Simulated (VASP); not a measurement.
# Bi₂Te₃: relaxed cell and band gap

Bi₂Te₃, R-3m (no. 166), 5 atoms in the cell. Wu-Cohen (libxc); PAW potentials Bi_d, Te (PBE set).

## Input

INCAR.step1:
```
  PREC = Accurate
  ENCUT = 600
  EDIFF = 1E-7
  ISMEAR = 0
  SIGMA = 0.02
  LREAL = F
  LASPH = T
  GGA_COMPAT = F
  ALGO = Normal
  NELM = 150
  ISIF = 3
  LWAVE = F
  LCHARG = F
  GGA = LIBXC
  LIBXC1 = GGA_X_WC
  LIBXC2 = GGA_C_PBE
  IBRION = 2
  EDIFFG = -0.005
  NSW = 60
  KPAR = 2
```

INCAR.step2, as INCAR.step1 but for:
```
- NSW = 60
+ NSW = 40
```

INCAR.step3, as INCAR.step2 but for:
```
- ISIF = 3
- IBRION = 2
- EDIFFG = -0.005
- NSW = 40
+ ISIF = 2
+ NBANDS = 32
```

KPOINTS:
```
k-points
0
Gamma
  6 6 6
```

KPOINTS_OPT:
```
path GLB1,BZGX,QFP1Z,LP
8
line-mode
reciprocal
 0.0000000000  0.0000000000  0.0000000000  G
 0.5000000000  0.0000000000  0.0000000000  L

 0.5000000000  0.0000000000  0.0000000000  L
 0.5000000000  0.1770083925 -0.1770083925  B1

 0.8229916075  0.5000000000  0.1770083925  B
 0.5000000000  0.5000000000  0.5000000000  Z

 0.5000000000  0.5000000000  0.5000000000  Z
 0.0000000000  0.0000000000  0.0000000000  G

 0.0000000000  0.0000000000  0.0000000000  G
 0.3385041962  0.0000000000 -0.3385041962  X

 0.6614958038  0.3385041962  0.0000000000  Q
 0.5000000000  0.5000000000  0.0000000000  F

 0.5000000000  0.5000000000  0.0000000000  F
 0.6614958038  0.6614958038  0.1770083925  P1

 0.6614958038  0.6614958038  0.1770083925  P1
 0.5000000000  0.5000000000  0.5000000000  Z

 0.5000000000  0.0000000000  0.0000000000  L
 0.8229916075  0.3385041962  0.3385041962  P
```

POSCAR.step1:
```
Bi2Te3
1.0
    2.1930000000      1.2661291403     10.1656666667
   -2.1930000000      1.2661291403     10.1656666667
    0.0000000000     -2.5322582807     10.1656666667
Bi Te
2 3
Direct
    0.6000000000      0.6000000000      0.6000000000
    0.4000000000      0.4000000000      0.4000000000
    0.7905000000      0.7905000000      0.7905000000
    0.2095000000      0.2095000000      0.2095000000
    0.0000000000      0.0000000000      0.0000000000
```

Commands (each step's output is kept before the next begins):
```
cat potpaw_PBE.64/Bi_d/POTCAR potpaw_PBE.64/Te/POTCAR > POTCAR
cp INCAR.step1 INCAR
cp POSCAR.step1 POSCAR
mpirun -np 2 vasp_std > vasp.out
cp CONTCAR POSCAR
rm WAVECAR CHG
cp INCAR.step2 INCAR
mpirun -np 2 vasp_std > vasp.out
cp CONTCAR POSCAR
rm WAVECAR CHG
cp INCAR.step3 INCAR
mpirun -np 2 vasp_std > vasp.out
```

## Result

- Volume (Å³/atom): 33.58
- Change from the starting volume (fraction): -0.009
- Gap, path and mesh (eV): 0.19

Cell before and after relaxation:

|  | a (Å) | b (Å) | c (Å) | α (°) | β (°) | γ (°) |
|---|---|---|---|---|---|---|
| start | 10.476 | 10.476 | 10.476 | 24.17 | 24.17 | 24.17 |
| relaxed | 10.398 | 10.398 | 10.398 | 24.34 | 24.34 | 24.34 |

Limits: Spin-orbit coupling is left out, and with elements this heavy it changes the gap.

VASP 6.6.1 took 2761 s on 2 cores (Intel Xeon 6975P-C (Granite Rapids)), a shared host.
